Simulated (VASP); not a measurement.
Here is a VASP 6.6.1 calculation.

The input POSCAR.step1:

```
Co
1.0
    2.4964767416      0.0000000000      0.0000000000
   -1.2482383708      2.1620122782      0.0000000000
    0.0000000000      0.0000000000      4.0609599771
Co
2
Direct
    0.6666666667      0.3333333333      0.7500000000
    0.3333333333      0.6666666667      0.2500000000
```

The input POSCAR.step2:

```
Co
1.0
    2.4719999032      0.0000000000      0.0000000000
   -1.2359999516      2.1408147143      0.0000000000
    0.0000000000      0.0000000000      4.0211440800
Co
2
Direct
    0.6666666700      0.3333333300      0.7500000000
    0.3439260800      0.6772594200      0.2605927500
```

File INCAR:

```
  ALGO = Normal
  EDIFF = 1E-7
  ENCUT = 520
  GGA = CA
  GGA_COMPAT = F
  ISIF = 2
  ISMEAR = 1
  ISPIN = 2
  KPAR = 2
  LASPH = T
  LCHARG = F
  LMAXMIX = 4
  LORBIT = 11
  LREAL = F
  LWAVE = F
  MAGMOM = 2 2
  NBANDS = 20
  NELM = 150
  PREC = Accurate
  SIGMA = 0.1
  VOSKOWN = 0
```

Contents of KPOINTS:

```
k-points
0
Gamma
  14 14 8
```

Potentials or basis: VASP PAW LDA potentials, release 64 (Co).

Launch:

```bash
$ cat potpaw_LDA.64/Co/POTCAR > POTCAR
$ cp POSCAR.step1 POSCAR
$ mpirun -np 2 vasp_std > vasp.out
$ rm WAVECAR CHG
$ cp POSCAR.step2 POSCAR
$ mpirun -np 2 vasp_std > vasp.out
```

**Question.** Estimate the largest force.

**Answer.** 0.273 eV/Å.

**Question.** What does it give for the pressure?

**Answer.** -15.3 GPa.

**Question.** Predict the net moment.

**Answer.** 3.03 μB per cell.

**Question.** Estimate the band gap on the k mesh.

**Answer.** None (metal or under the smearing width).

Forces in eV/Å, atoms in the order of the input:
```
Co   0.035  0.059  0.264
Co  -0.035 -0.059 -0.264
```

Timing: the VASP run behind this (2 atoms in its input) took 4.1 min on 2 MPI ranks of Intel Xeon Platinum 8488C (Sapphire Rapids). The host was shared, so the time is rough.
